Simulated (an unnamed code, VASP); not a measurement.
# RbCaH3: VASP beside the unnamed code, part 3 of 3

Aim: how closely do two programs agree when they are given the same cell, functional and k mesh? The cell is taken from a series of runs on this material, whose earlier steps may have relaxed, scaled, displaced or heated it; both programs get it as it stands.

VASP 6.6.1 and the unnamed code.

So far: The structure; VASP: zone-centre phonons, LDA.

### Step 3. The unnamed code: zone-centre phonons, LDA

Level of this step: the unnamed code beside VASP: Kohn-Sham DFT, plane waves, LDA (unnamed code).

Unnamed-code runs on norm-conserving files, of PseudoDojo where its log says so.

The same cell, functional (in two slightly different forms) and mesh now go to the unnamed code, which takes its cutoff from its data sets.

Input file input.yaml:

```yaml
crystal:
  lattice:
    - [4.3999138084, 0.0, 0.0]
    - [0.0, 4.3999138084, 0.0]
    - [0.0, 0.0, 4.3999138084]
  atoms:
    - { symbol: Rb, position: [0.0, 0.0, 0.0] }
    - { symbol: Ca, position: [0.5, 0.5, 0.5] }
    - { symbol: H, position: [0.0, 0.5, 0.5] }
    - { symbol: H, position: [0.5, 0.0, 0.5] }
    - { symbol: H, position: [0.5, 0.5, 0.0] }
kpoints:
  mp_grid: { grid: [4, 4, 4] }
hamiltonian:
  xc: lda
  pseudopotentials: { kind: nc, accuracy: standard }
scf:
  occupations: { method: fixed }
output:
  eigenvalues: true
phonons:
  method: dfpt
  dielectric: true
  rigid_motions: translations
```

Run with:

```sh
> dft run input.yaml --threads 4 --pin off --max-ram 8192MiB --backend cpu --events-out ev --progress --plain --runs-dir out
```

The program printed:

```text
Engine: dft, aarch64-unknown-linux-gnu
Pseudopotentials: kind: nc
Pseudopotential: Rb, nc, valence charge 9, recommended cutoff 571.439111 eV (normal), Rb.nc.paw (PseudoDojo's, or run here from an input of PseudoDojo's; its table is named by hamiltonian.pseudopotentials.accuracy)
Pseudopotential: Ca, nc, valence charge 10, recommended cutoff 979.609905 eV (normal), Ca.nc.paw (PseudoDojo's, or run here from an input of PseudoDojo's; its table is named by hamiltonian.pseudopotentials.accuracy)
Pseudopotential: H, nc, valence charge 1, recommended cutoff 1006.821291 eV (normal), H.nc.paw (PseudoDojo's, or run here from an input of PseudoDojo's; its table is named by hamiltonian.pseudopotentials.accuracy)
Functional definition: SPW92
  exchange = slater_x
  correlation = pw_c
Crystal: 5 atoms, lattice volume = 85.179 Å³
Basis set: ecut = 1006.821291 eV, 6187 PW (Γ), exchange–correlation on 96×96×96 points (8 copies of the dense FFT grid, shifted against one another)
Bands: 16, of which v1, the nominal top of the filled ones, is band 11 counted from 1 (10 counted from 0)
Symmetry: 48 space group operations
k-points: 30 of 64 (irreducible under 2 space group operations, time reversal used)
Non-local potential: Rb, projectors of the file, l = 0: 2, l = 1: 2, l = 2: 2
Non-local potential: Ca, projectors of the file, l = 0: 2, l = 1: 2, l = 2: 2
Non-local potential: H, projectors of the file, l = 0: 2, l = 1: 1
Initial density: superposition of atomic densities (chi_scale 0.1, normalization cell, long waves kept (reshape's long-wave potential 0.00 eV rms))
Initial wavefunctions: pseudopotential atomic-orbital guess
Functional: x = slater, c = lda
SCF iter   1: F=—  HF=-1840.142749 eV  |F-HF|=—  |Δ(HF+E_count)|=         —  Δρ=5.43e-2  dr2=3.00e0  ethr=3.10e-3  ⟨swp⟩=6.6  Hψ=2834  notcnv=0  defer=74
preconditioner: auto → Resta (q_TF=auto, 2.177 Å⁻¹)  ε∞=2.8  [insulator: Δε(μ)=3.869 eV  Ē_g=10.273 eV  n_scr=18 (ndim 8)  ℏωp=13.9 eV  f_vac=0.000  ε∞_Penn≈2.8]
SCF iter   2: F=—  HF=-1839.248952 eV  |F-HF|=—  |Δ(HF+E_count)|=   8.94e-1  Δρ=2.26e-2  dr2=6.44e-1  ethr=3.10e-3  ⟨swp⟩=2.4  Hψ=908  notcnv=0  defer=78
SCF iter   3: F=—  HF=-1839.018778 eV  |F-HF|=—  |Δ(HF+E_count)|=   2.30e-1  Δρ=3.89e-3  dr2=1.09e-2  ethr=2.93e-3  ⟨swp⟩=3.1  Hψ=963  notcnv=0  defer=68
SCF iter   4: F=—  HF=-1839.018168 eV  |F-HF|=—  |Δ(HF+E_count)|=   6.09e-4  Δρ=8.51e-4  dr2=6.44e-4  ethr=4.97e-5  ⟨swp⟩=3.9  Hψ=964  notcnv=0  defer=82
SCF iter   5: F=—  HF=-1839.017978 eV  |F-HF|=—  |Δ(HF+E_count)|=   1.90e-4  Δρ=1.78e-4  dr2=2.22e-5  ethr=2.93e-6  ⟨swp⟩=3.7  Hψ=948  notcnv=0  defer=80
SCF iter   6: F=—  HF=-1839.017983 eV  |F-HF|=—  |Δ(HF+E_count)|=   4.89e-6  Δρ=3.70e-5  dr2=8.88e-7  ethr=1.01e-7  ⟨swp⟩=2.9  Hψ=791  notcnv=0  defer=76
SCF iter   7: F=—  HF=-1839.017952 eV  |F-HF|=—  |Δ(HF+E_count)|=   3.07e-5  Δρ=5.73e-6  dr2=2.02e-8  ethr=4.04e-9  ⟨swp⟩=2.1  Hψ=670  notcnv=0  defer=76
SCF iter   8: F=—  HF=-1839.017952 eV  |F-HF|=—  |Δ(HF+E_count)|=   1.16e-8  Δρ=7.09e-7  dr2=2.56e-10  ethr=9.20e-11  ⟨swp⟩=2.1  Hψ=750  notcnv=0  defer=76
SCF iter   9: F=-1839.017952 eV  HF=-1839.017952 eV  |F-HF|=1.59e-12  |Δ(HF+E_count)|=  3.04e-10  Δρ=6.90e-8  dr2=2.85e-12  ethr=1.00e-12  ⟨swp⟩=19.3  Hψ=5045  notcnv=0
SCF 1 converged in 9 iterations: F = -1839.017952 eV  dr2 = 2.85e-12
DFPT response loops at Γ: preconditioner auto → none (the input reference at scf.mixing.eps_inf says where Resta's filter doesn't serve); β = 0.50; Broyden in place of MSR1
── the response to a field inside a basis, on 4×4×4 k-points: an SCF that follows is theirs, and a resumed run solves both again ──
Bands: 12, of which v1, the nominal top of the filled ones, is band 11 counted from 1 (10 counted from 0)
k-points: 4 of 64
Initial density: handed on by an earlier stage of this run
Initial wavefunctions: pseudopotential atomic-orbital guess (no wavefunctions were taken with the density)
Eigensolver: Dense (4 Hₖ)
SCF iter   1: F=—  HF=-1839.015732 eV  |F-HF|=—  |Δ(HF+E_count)|=         —  Δρ=8.99e-5  dr2=1.15e-6  ethr=1.00e-1
preconditioner: auto → Resta (q_TF=auto, 2.177 Å⁻¹)  ε∞=3.2  [insulator: Δε(μ)=3.566 eV  Ē_g=9.301 eV  n_scr=18 (ndim 8)  ℏωp=13.9 eV  f_vac=0.000  ε∞_Penn≈3.2]
SCF iter   2: F=—  HF=-1839.015733 eV  |F-HF|=—  |Δ(HF+E_count)|=   9.85e-7  Δρ=4.68e-5  dr2=3.39e-7  ethr=5.21e-9
SCF iter   3: F=-1839.015733 eV  HF=-1839.015733 eV  |F-HF|=4.57e-10  |Δ(HF+E_count)|=   3.96e-7  Δρ=1.89e-6  dr2=2.01e-9  ethr=1.54e-9
SCF 1 converged in 3 iterations: F = -1839.015733 eV  dr2 = 2.01e-9
DFPT response loops at Γ: mixed as the last ones told, above
WARN: field response: ε∞ stands inside a basis, on 4×4×4 points; the force constants stand on the 4×4×4 k-mesh, whose period is 13.38 times the interband length at k = (0.0000, -0.5000, -0.5000), direct gap 2.831 eV, under 14: take them and everything formed from them as unconverged, and compare with a denser kpoints.mp_grid
SCF converged after 9 iterations
Free energy (F): -1839.017952 eV
Harris-Foulkes:  -1839.017952 eV  (|F-HF|=1.59e-12)
Internal energy: -1839.017952 eV  (E = F + TS)
E sigma→0 (E₀):  -1839.017952 eV
Fermi energy:    2.645239 eV
--- Per-component energies (eV) ---
  E_band       = -244.720812
  E_kinetic    = 603.741145
  E_local      = -1302.405725  (includes V_loc(G=0)·N_el)
  E_nonlocal   = 46.178635
  E_hartree    = 387.871003
  E_xc         = -417.305928
  E_vxc        = -367.976902  (∫ρ·V_xc dr)
  E_ewald      = -1157.097083
  E_smearing   = -0.000000  (= −TS)
  E_closure    = 0.000000  (closes the sum)
  Σ components = -1839.017952   (vs F -1839.017952, Δ=0.00e0)
--- Band table (eV; the first three rows and the last of 30) ---
  k-point 0: bands = [... 7 lower, -6.6323, -0.4383, 2.0480, 2.0480, 8.6727, 8.6727, 8.6727, 10.0408, ... 1 higher]
  k-point 1: bands = [... 7 lower, -6.6241, 0.1192, 2.1183, 2.1845, 8.3926, 8.3926, 8.8372, 8.8427, ... 1 higher]
  k-point 2: bands = [... 7 lower, -6.6158, 1.0180, 1.7907, 2.3365, 8.1757, 8.1757, 8.2587, 8.9081, ... 1 higher]
  k-point 29: bands = [... 7 lower, -6.8062, 2.3476, 2.3476, 2.3476, 6.9333, 6.9333, 6.9333, 8.5582, ... 1 higher]
--- Phonons (Γ-DFPT): 4 representative perturbations + reference, on 30 of 64 k-points (Σ response iterations 12) ---
  k mesh reduced under 2 symmetry operations, with k and −k counted as one. Each operation leaves every solved perturbation unchanged. A smaller set is not considered because the run solves the response to a homogeneous field
  ASR residual: 1.303e-4 → 0.000e0 eV/Å²; symmetrization residual: 5.626e-7 eV/Å²
  ASR residual per site (eV/Å²): 7.21e-6 1.30e-4 1.04e-5 1.04e-5 1.04e-5
  Γ frequencies (cm⁻¹): 0.00 0.00 0.00 107.81 107.81 107.81 348.31 348.31 348.31 404.98 404.98 404.98 1203.66 1203.66 1203.66
  ε∞ (high-frequency dielectric tensor):
        3.452164     0.000000     0.000000
        0.000000     3.452164     0.000000
        0.000000     0.000000     3.452164
  ε⁰ (static dielectric tensor: ions relaxed, cell fixed):
       11.949316    -0.000000    -0.000000
       -0.000000    11.949316     0.000000
       -0.000000     0.000000    11.949316
  ε⁰ − ε∞ (ionic part):
        8.497152    -0.000000    -0.000000
       -0.000000     8.497152     0.000000
       -0.000000     0.000000     8.497152
  softest optical mode at Γ: 107.81 cm⁻¹; the repairs (sum rule, projections) moved no ω² at Γ by more than (2.26 cm⁻¹)²
  Born effective charges Z* (e; rows j = field, columns β = displacement):
    site 0:
         1.08854    0.00000    0.00000
         0.00000    1.08854    0.00000
         0.00000    0.00000    1.08854
    site 1:
         1.73690   -0.00000   -0.00000
        -0.00000    1.73690    0.00000
         0.00000    0.00000    1.73690
    site 2:
        -1.06988   -0.00000    0.00000
        -0.00000   -0.87778    0.00000
         0.00000    0.00000   -0.87778
    site 3:
        -0.87778    0.00000    0.00000
         0.00000   -1.06988    0.00000
         0.00000    0.00000   -0.87778
    site 4:
        -0.87778    0.00000    0.00000
         0.00000   -0.87778    0.00000
         0.00000    0.00000   -1.06988
  Z* charge neutrality: 8.762e-4 e pre-enforcement
  solved inside a basis spanned on kpoints, on 4×4×4 k-points, its susceptibility summed on 8×8×8: ε∞ is read to err by 8.3e-3, Z* by 1.1e-2 e (field_mesh: kpoints solves on kpoints); Z* is corrected for what the basis lacks
  optical modes at Γ without the LO–TO term, one row a degenerate level:
      ω (cm⁻¹)  modes    IR ((D/Å)²/amu)
[...]
optical modes at Γ + LO–TO along q̂ = [1.0000, 0.0000, 0.0000]:
      ω (cm⁻¹)  modes    IR ((D/Å)²/amu)
[...]
optical modes at Γ + LO–TO along q̂ = [0.0000, 1.0000, 0.0000]:
      ω (cm⁻¹)  modes    IR ((D/Å)²/amu)
[...]
1288.63      1            35.0061
  optical modes at Γ + LO–TO along q̂ = [0.0000, 0.0000, 1.0000]:
      ω (cm⁻¹)  modes    IR ((D/Å)²/amu)
        107.81      2             1.9857
        118.40      1             0.1089
        348.31      3             0.0000
        404.98      2            77.9591
        640.79      1            28.4095
       1203.66      2            47.1044
       1288.63      1            35.0061
```

It took 22 s on 4 threads of Arm Neoverse V2, shared host; peak memory 0.87 GiB.

The column dr2 measures how far the density is from self-consistency, as an energy; F and HF (Harris–Foulkes) agree once it is small.

### Step 4. Side by side

Known differences besides the potentials themselves: fixed occupations in the unnamed code, narrow Gaussian smearing in VASP; VASP's response is taken on the typed mesh, the unnamed code refines its own for the field response alone; the cutoff is 1006.82 eV in the unnamed code and 500 eV in VASP; VASP's log shows a relativistic correction to its local exchange, the unnamed code's none. Total energies have different zeros and are not compared.

Both answers:

| quantity | unnamed code | VASP | difference |
| --- | --- | --- | --- |
| ε∞ xx | 3.45 | 3.48 | -0.69 % |
| ε∞ yy | 3.45 | 3.48 | -0.69 % |
| ε∞ zz | 3.45 | 3.48 | -0.69 % |
| Born charge of Rb1 (mean of the diagonal) (e) | 1.09 | 1.09 | 0.00 |
| Born charge of Ca2 (mean of the diagonal) (e) | 1.74 | 1.75 | -0.01 |
| Born charge of H3 (mean of the diagonal) (e) | -0.94 | -0.95 | 0.00 |
| optical mode 1 to 3 (cm⁻¹) | 107.8 | 108.8 | -0.90 % |
| optical mode 4 to 6 (cm⁻¹) | 348.3 | 344.5 | +1.09 % |
| optical mode 7 to 9 (cm⁻¹) | 405.0 | 403.0 | +0.50 % |
| optical mode 10 to 12 (cm⁻¹) | 1203.7 | 1215.1 | -0.94 % |

Modes are paired by rising frequency, not by their patterns, so a pair may set unlike modes beside each other; they are those without the splitting of longitudinal modes.

### Step 5. Summary of results

- r.m.s. difference of the optical zone-centre modes, each program's sorted by frequency (zone-centre phonons, LDA): 6.1 cm⁻¹
- difference in optical mode 4 to 6 (zone-centre phonons, LDA): +1.1 %

In words: The r.m.s. difference of the optical zone-centre modes, each program's sorted by frequency is 6.1 cm⁻¹ (zone-centre phonons, LDA). Among the rows given in per cent, the largest difference of the zone-centre phonons, LDA pair is in optical mode 4 to 6, +1.1 %. Such differences can come from data sets, numerical settings and the points named under the comparisons, not from the functional's error against experiment.

[Lines on the potential files, build, host, timing and source positions are cut from VASP's logs without a mark.]

[Logs are printed without paths, hosts, clocks, repeated set-up lines and the standing remarks that a program may print on its own settings, such as how far it seeks lower states.]

[Hosts, paths, dates, database ids (printed as entryN), source tags and the programs' standing remarks are cut or masked in the printed files.]

[VASP runs that did not converge can be left out without a line of their own.]
